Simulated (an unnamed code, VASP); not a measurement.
# AgCl in two plane-wave programs, part 2 of 2

Wanted: the spread between two codes on one cell, functional and k mesh.  The cell comes out of the VASP series on this material, whose earlier steps may have relaxed, scaled or displaced it; both programs get it as it stands.

VASP 6.6.1 and the unnamed code.

So far. Step 2 (unnamed code: single point, LDA): The run ends at a pressure of -7.58 GPa. Step 5 (VASP: band structure, LDA, spin-orbit coupling): The run ends at a pressure of -7.85 GPa.

## Step 6: unnamed code: band structure, LDA, spin-orbit coupling

Level of this step: the unnamed code beside VASP: Kohn-Sham DFT, plane waves, LDA, spin-orbit coupling (unnamed code).

The same cell, functional (in two slightly different forms), mesh and smearing now go to the unnamed code, which takes its cutoff from its data sets.

The cell comes out of the VASP series on this material, whose earlier steps may have relaxed, scaled or displaced it; both programs get it as it stands.

Input file input.yaml:

```yaml
crystal:
  lattice:
    - [3.433973, 0.0, 0.0]
    - [0.0, 3.433973, 0.0]
    - [0.0, 0.0, 3.433973]
  atoms:
    - { symbol: Ag, position: [0.0, 0.0, 0.0] }
    - { symbol: Cl, position: [0.5, 0.5, 0.5] }
hamiltonian:
  xc: lda
  pseudopotentials: { kind: paw_fr }
magnetization:
  noncollinear: true
  spin_orbit: true
kpoints:
  mp_grid: { grid: [8, 8, 8] }
  band_path:
    path:
      - [0.0, 0.0, 0.0]
      - [0.0, 0.1, 0.0]
      - [0.0, 0.2, 0.0]
      - [0.0, 0.3, 0.0]
      - [0.0, 0.43333, 0.0]
      - [0.0, 0.5, 0.0]
      - [0.1, 0.5, 0.0]
      - [0.2, 0.5, 0.0]
      - [0.33333, 0.5, 0.0]
      - [0.43333, 0.5, 0.0]
      - [0.5, 0.5, 0.0]
      - [0.36667, 0.36667, 0.0]
      - [0.26667, 0.26667, 0.0]
      - [0.16667, 0.16667, 0.0]
      - [0.06667, 0.06667, 0.0]
      - [0.03333, 0.03333, 0.03333]
      - [0.13333, 0.13333, 0.13333]
      - [0.23333, 0.23333, 0.23333]
      - [0.33333, 0.33333, 0.33333]
      - [0.46667, 0.46667, 0.46667]
      - [0.46667, 0.5, 0.46667]
      - [0.36667, 0.5, 0.36667]
      - [0.23333, 0.5, 0.23333]
      - [0.13333, 0.5, 0.13333]
      - [0.03333, 0.5, 0.03333]
      - [0.5, 0.5, 0.03333]
      - [0.5, 0.5, 0.16667]
      - [0.5, 0.5, 0.26667]
      - [0.5, 0.5, 0.36667]
      - [0.5, 0.5, 0.5]
    npoints: 1
scf:
  occupations: { method: gaussian, width: 0.02 }
  n_extra_bands: 14
output:
  forces: true
  stress: true
  eigenvalues: true
```

Started as:

```
> dft run input.yaml --threads 2 --pin off --max-ram 4608MiB --backend cpu --events-out ev --progress --plain --runs-dir out
```

Numbers of over 12 decimals in the logs are rounded to 6 here.

The program printed:

```text
[...]
non-collinear run that drives no moment, with spin-orbit: no starting moment large enough to seed its density (crystal.atoms[].spin), no starting occupations that ask for one, no magnetisation constraint and no magnetic field, so the semilocal B_xc is pinned to zero
Crystal: 2 atoms, lattice volume = 40.494 Å³
Basis set: ecut = 420 eV, 751 PW (Γ)
[...]
k-point 1: bands = [... 22 lower, 6.9563, 6.9563, 7.1072, 7.1072, 9.1792, 9.1792, 17.2866, 17.2866, ... 10 higher]
  k-point 2: bands = [... 22 lower, 7.4810, 7.4810, 7.6362, 7.6362, 10.3710, 10.3710, 16.4731, 16.4731, ... 10 higher]
  k-point 34: bands = [... 22 lower, 7.9178, 7.9178, 8.0498, 8.0498, 12.3913, 12.3913, 12.7389, 12.7389, ... 10 higher]
[key lines of the parts left out:]
SCF converged after 7 iterations
Magnetization: |M| = 0.0000 μB,  M = (+0.0000, +0.0000, +0.0000) μB
Free energy (F): -8504.804617 eV
Fermi energy:    8.304420 eV
P = ⅓ Tr σ = -7.6112 GPa (-76.112 kbar)
```

Wall time 5.7 s (2 threads of AMD EPYC 7B13 (Zen 3), shared host); peak memory 0.48 GiB.

## Step 7: Differences

What differs besides the data sets and the points named for the pairs above, as far as they apply: spin-orbit coupling enters by fully relativistic files in the unnamed code and inside the spheres in VASP; the data sets hold 26 valence electrons in the unnamed code (fully relativistic PAW (standard-fr) files) and 18 in VASP. Total energies have different zeros and are not compared.

Compared:

| quantity | unnamed code | VASP | difference |
| --- | --- | --- | --- |
| pressure (GPa) | -7.61 | -7.85 | +0.23 |
| gap over the path points (eV) | 0.185 | 0.215 | -0.030 |

Levels at points of the path, from each program's valence-band top (eV; 8 filled, then empty):

```csv
k (reciprocal lattice),unnamed code,VASP
0.000 0.000 0.000,-1.71 -1.71 -1.71 -1.71 -1.56 -1.56 -1.56 -1.56 0.18 0.18 9.08 9.08 9.08 9.08,-1.72 -1.72 -1.70 -1.70 -1.55 -1.55 -1.55 -1.55 0.21 0.21 9.20 9.20 9.20 9.20
0.000 0.100 0.000,-1.95 -1.95 -1.85 -1.85 -1.36 -1.36 -1.21 -1.21 0.74 0.74 9.08 9.08 9.11 9.11,-1.94 -1.94 -1.86 -1.86 -1.36 -1.36 -1.21 -1.21 0.77 0.77 9.20 9.20 9.21 9.21
0.000 0.200 0.000,-2.06 -2.06 -1.86 -1.86 -0.93 -0.93 -0.78 -0.78 1.68 1.68 8.75 8.75 9.07 9.07,-2.07 -2.07 -1.87 -1.87 -0.93 -0.93 -0.78 -0.78 1.71 1.71 8.81 8.81 9.19 9.19
0.000 0.300 0.000,-1.87 -1.87 -1.85 -1.85 -0.54 -0.54 -0.39 -0.39 2.64 2.64 7.63 7.63 9.05 9.05,-1.88 -1.88 -1.86 -1.86 -0.54 -0.54 -0.39 -0.39 2.66 2.66 7.66 7.66 9.18 9.18
0.000 0.433 0.000,-1.83 -1.83 -1.59 -1.59 -0.20 -0.20 -0.05 -0.05 3.99 3.99 5.80 5.80 9.03 9.03,-1.84 -1.84 -1.60 -1.60 -0.20 -0.20 -0.05 -0.05 4.01 4.01 5.83 5.83 9.16 9.16
0.000 0.500 0.000,-1.83 -1.83 -1.55 -1.55 -0.15 -0.15 0.00 0.00 4.52 4.52 5.20 5.20 9.03 9.03,-1.84 -1.84 -1.56 -1.56 -0.15 -0.15 0.00 0.00 4.54 4.54 5.22 5.22 9.16 9.16
0.100 0.500 0.000,-1.86 -1.86 -1.56 -1.56 -0.44 -0.44 -0.12 -0.12 4.87 4.87 4.95 4.95 9.30 9.30,-1.87 -1.87 -1.57 -1.57 -0.44 -0.44 -0.12 -0.12 4.90 4.90 4.97 4.97 9.44 9.44
0.200 0.500 0.000,-1.95 -1.95 -1.61 -1.61 -1.10 -1.10 -0.31 -0.31 4.13 4.13 5.88 5.88 9.29 9.29,-1.96 -1.96 -1.62 -1.62 -1.10 -1.10 -0.31 -0.31 4.16 4.16 5.90 5.90 9.34 9.34
0.333 0.500 0.000,-2.13 -2.13 -1.91 -1.91 -1.52 -1.52 -0.66 -0.66 3.05 3.05 7.30 7.30 8.87 8.87,-2.14 -2.14 -1.92 -1.92 -1.53 -1.53 -0.66 -0.66 3.08 3.08 7.32 7.32 8.89 8.89
0.433 0.500 0.000,-2.21 -2.21 -2.02 -2.02 -1.54 -1.54 -0.90 -0.90 2.54 2.54 8.24 8.24 8.65 8.65,-2.22 -2.22 -2.03 -2.03 -1.55 -1.55 -0.90 -0.90 2.57 2.57 8.26 8.26 8.66 8.66
```

Among the levels compared (up to four filled and three empty ones at each point), filled levels agree within 12 meV and empty ones within 137 meV.

## Step 8: VASP: band structure, LDA

Levels along a path test the potential and the projectors away from the mesh points. The cell compared in this pair holds 41.10 Å³, against 40.49 Å³ for the pair before.

Input file INCAR:

```
SYSTEM = AgCl
PREC = Accurate
ENCUT = 400
EDIFF = 1E-06
NELM = 100
ISMEAR = 0
SIGMA = 0.02
LREAL = .FALSE.
ALGO = Normal
GGA = CA
NBANDS = 21
LASPH = .TRUE.
LORBIT = 11
LWAVE = .FALSE.
LCHARG = .FALSE.
KPAR = 4
ISIF = 2
```

Input file POSCAR:

```
AgCl
1.0
    3.4511428650      0.0000000000      0.0000000000
    0.0000000000      3.4511428650      0.0000000000
    0.0000000000      0.0000000000      3.4511428650
Ag Cl
1 1
Direct
    0.0000000000      0.0000000000      0.0000000000
    0.5000000000      0.5000000000      0.5000000000
```

Input file KPOINTS:

```
Automatic mesh
0
Gamma
8 8 8
0 0 0
```

Input file KPOINTS_OPT:

```
Line mode
16
Line-mode
Reciprocal
  0.00000000   0.00000000   0.00000000 GAMMA
  0.00000000   0.50000000   0.00000000 X

  0.00000000   0.50000000   0.00000000 X
  0.50000000   0.50000000   0.00000000 M

  0.50000000   0.50000000   0.00000000 M
  0.00000000   0.00000000   0.00000000 GAMMA

  0.00000000   0.00000000   0.00000000 GAMMA
  0.50000000   0.50000000   0.50000000 R

  0.50000000   0.50000000   0.50000000 R
  0.00000000   0.50000000   0.00000000 X

  0.50000000   0.50000000   0.00000000 M
  0.50000000   0.50000000   0.50000000 R
```

The projector-augmented-wave data sets are Ag and Cl (LDA family, release 64).

Started as:

```
> mpirun -np 4 vasp_std
```

The program printed:

```text
[... set-up lines as in an earlier step ...]
 entering main loop
       N       E                     dE             d eps       ncg     rms          rms(c)
DAV:   1     0.874556345708E+02    0.87456E+02   -0.68655E+03  1510   0.618E+02
DAV:   2    -0.328902248723E+01   -0.90745E+02   -0.82121E+02  1713   0.171E+02
DAV:   3    -0.662818182845E+01   -0.33392E+01   -0.33187E+01  1784   0.332E+01
DAV:   4    -0.664742853604E+01   -0.19247E-01   -0.19244E-01  1663   0.283E+00
[...]
DAV:  10    -0.636812048596E+01   -0.97426E-05   -0.67697E-05  1655   0.583E-02    0.255E-02
DAV:  11    -0.636811866833E+01    0.18176E-05   -0.16703E-06  1710   0.957E-03    0.600E-03
DAV:  12    -0.636811856290E+01    0.10543E-06   -0.11030E-06  1195   0.602E-03
   1 F= -.63681186E+01 E0= -.63681186E+01  d E =-.431576E-28
 Start KPOINTS_OPT (optional k-point list driver)
k-point batch [1-35\96]
       N       E                     dE             ncg
DAV:   1     0.338927373491E+04   -0.10336E+05     1526
DAV:   2     0.151613013901E+03   -0.32377E+04     1713
DAV:   3     0.322009510596E+02   -0.11941E+03     1780
DAV:   4     0.315055393366E+02   -0.69541E+00     1646
DAV:   5     0.314978559890E+02   -0.76833E-02     1821
DAV:   6     0.314977394318E+02   -0.11656E-03     1660
DAV:   7     0.314977375725E+02   -0.18593E-05     1629
DAV:   8     0.314977374163E+02   -0.15611E-06     1123
[...]
k-point batch [71-96\96]
       N       E                     dE             ncg
DAV:   1     0.874454455015E+04   -0.13547E+05     1124
DAV:   2     0.639193672787E+04   -0.23526E+04     1358
DAV:   3     0.630571138017E+04   -0.86225E+02     1303
DAV:   4     0.630520968383E+04   -0.50170E+00     1241
DAV:   5     0.630520442359E+04   -0.52602E-02     1280
DAV:   6     0.630520434550E+04   -0.78083E-04     1280
DAV:   7     0.630520434431E+04   -0.11991E-05     1097
DAV:   8     0.630520434419E+04   -0.11233E-06      854
```

Hardware: 4 MPI ranks of Intel Xeon Platinum 8488C (Sapphire Rapids), shared host.

OUTCAR, selected parts (step 8):

```text
  Total       -2.1268454     -2.1268454     -2.1268454     -0.0000000     -0.0000000     -0.0000000
  in kB      -82.9006029    -82.9006029    -82.9006029     -0.0000000     -0.0000000     -0.0000000
  external PRESSURE =     -82.9006029 kB  Pullay stress =       0.0000000 kB

 POSITION                                       TOTAL-FORCE (eV/Angst)
 -----------------------------------------------------------------------------------
      0.00000      0.00000      0.00000         0.000000      0.000000      0.000000
      1.72557      1.72557      1.72557         0.000000      0.000000      0.000000
 -----------------------------------------------------------------------------------
    total drift:                                0.000000      0.000000     -0.000000

  FREE ENERGIE OF THE ION-ELECTRON SYSTEM (eV)
  ---------------------------------------------------
  free  energy   TOTEN  =        -6.3681185629 eV

  energy  without entropy=       -6.3681185629  energy(sigma->0) =       -6.36811856

[... 3 further parts left out ...]
[key lines of the parts left out:]
E-fermi :   3.6443
```

The run ends at a pressure of -8.29 GPa.

## Step 9: unnamed code: band structure, LDA

The same cell, functional (in two slightly different forms), mesh and smearing now go to the unnamed code, which takes its cutoff from its data sets.

The cell comes out of the VASP series on this material, whose earlier steps may have relaxed, scaled or displaced it; both programs get it as it stands.

Edit input.yaml of step 6 so:

```diff
@@ -2,5 +2,5 @@
   lattice:
-    - [3.433973, 0.0, 0.0]
-    - [0.0, 3.433973, 0.0]
-    - [0.0, 0.0, 3.433973]
+    - [3.451142865, 0.0, 0.0]
+    - [0.0, 3.451142865, 0.0]
+    - [0.0, 0.0, 3.451142865]
   atoms:
@@ -10,6 +10,3 @@
   xc: lda
-  pseudopotentials: { kind: paw_fr }
-magnetization:
-  noncollinear: true
-  spin_orbit: true
+  pseudopotentials: { kind: paw }
 kpoints:
@@ -51,3 +48,3 @@
   occupations: { method: gaussian, width: 0.02 }
-  n_extra_bands: 14
+  n_extra_bands: 7
 output:
```

Started as:

```
> dft run input.yaml --threads 2 --pin off --max-ram 4608MiB --backend cpu --events-out ev --progress --plain --runs-dir out
```

The program printed:

```text
[...]
Crystal: 2 atoms, lattice volume = 41.104 Å³
Basis set: ecut = 420 eV, 799 PW (Γ)
Bands: 20, of which v1, the nominal top of the filled ones, is band 13 counted from 1 (12 counted from 0)
Symmetry: 48 space group operations
[...]
k-points: 35 of 512
[...]
k-point 0: bands = [... 9 lower, 6.0526, 6.3983, 6.3983, 6.3983, 8.1393, 17.0553, 17.0553, 21.0986, ... 3 higher]
  k-point 1: bands = [... 9 lower, 5.9139, 6.0598, 6.7945, 6.7945, 8.9156, 17.0455, 17.0535, 20.2468, ... 3 higher]
  k-point 2: bands = [... 9 lower, 5.9688, 6.0773, 7.3082, 7.3082, 10.0984, 16.1859, 17.0485, 18.9166, ... 3 higher]
  k-point 34: bands = [... 9 lower, 6.3692, 7.6778, 7.6778, 7.6778, 12.4226, 12.4226, 12.4226, 14.1926, ... 3 higher]
[key lines of the parts left out:]
SCF converged after 7 iterations
Free energy (F): -8502.499604 eV
Fermi energy:    8.004749 eV
P = ⅓ Tr σ = -8.0623 GPa (-80.623 kbar)
```

The job ended after 1.2 s (2 threads; peak memory 0.35 GiB; 2 s of CPU time).

## Step 10: Side by side

Compared:

```csv
quantity,unnamed code,VASP,difference
pressure (GPa),-8.06,-8.29,+0.23
gap over the path points (eV),0.272,0.300,-0.029
```

Levels at points of the path, from each program's valence-band top (eV; 4 filled, then empty):

```
k (reciprocal lattice)                                 unnamed                                    VASP
     0.000 0.000 0.000  -1.81 -1.47 -1.47 -1.47 0.27 9.19 9.19  -1.83 -1.47 -1.47 -1.47 0.30 9.30 9.30
     0.000 0.100 0.000  -1.86 -1.81 -1.18 -1.18 0.82 9.19 9.21  -1.86 -1.82 -1.18 -1.18 0.85 9.30 9.30
     0.000 0.200 0.000  -1.99 -1.80 -0.76 -0.76 1.75 8.82 9.18  -2.00 -1.81 -0.76 -0.76 1.78 8.87 9.30
     0.000 0.300 0.000  -1.78 -1.77 -0.38 -0.38 2.71 7.68 9.18  -1.79 -1.78 -0.38 -0.38 2.73 7.71 9.30
     0.000 0.433 0.000  -1.77 -1.49 -0.05 -0.05 4.07 5.84 9.17  -1.78 -1.50 -0.05 -0.05 4.08 5.87 9.30
     0.000 0.500 0.000    -1.77 -1.45 0.00 0.00 4.61 5.22 9.17    -1.78 -1.46 0.00 0.00 4.63 5.24 9.30
     0.100 0.500 0.000  -1.80 -1.46 -0.34 -0.06 4.92 5.03 9.44  -1.81 -1.47 -0.34 -0.06 4.94 5.04 9.57
     0.200 0.500 0.000  -1.89 -1.48 -1.03 -0.23 4.19 5.96 9.36  -1.90 -1.49 -1.03 -0.23 4.22 5.97 9.40
     0.333 0.500 0.000  -2.02 -1.80 -1.51 -0.56 3.14 7.37 8.91  -2.03 -1.81 -1.52 -0.56 3.17 7.38 8.92
     0.433 0.500 0.000  -2.09 -2.08 -1.52 -0.78 2.64 8.32 8.66  -2.10 -2.09 -1.53 -0.78 2.66 8.33 8.67
```

Among the levels compared (up to four filled and three empty ones at each point), filled levels agree within 11 meV and empty ones within 133 meV.

## Step 11: Summary of results

```json
{"difference in gap on the k mesh (single point, LDA)": "-0.029 eV", "difference in gap over the path points (band structure, LDA, spin-orbit coupling)": "-0.030 eV", "difference in gap over the path points (band structure, LDA)": "-0.029 eV"}
```

**Reading.** The difference in gap over the path points is -0.030 eV (band structure, LDA, spin-orbit coupling), within the 0.08 eV picked in this series as the mark of a large difference. 2 further runs on this material are not shown. How closely two codes agree says nothing of how well the functional describes the real material.

[Lines on the potential files, build, host, timing and source positions are cut from VASP's logs without a mark.]

[Logs are printed without paths, hosts, clocks, repeated set-up lines and the standing remarks that a program may print on its own settings, such as how far it seeks lower states.]

[Hosts, paths, dates, database ids (printed as entryN), source tags and the programs' standing remarks are cut or masked in the printed files.]
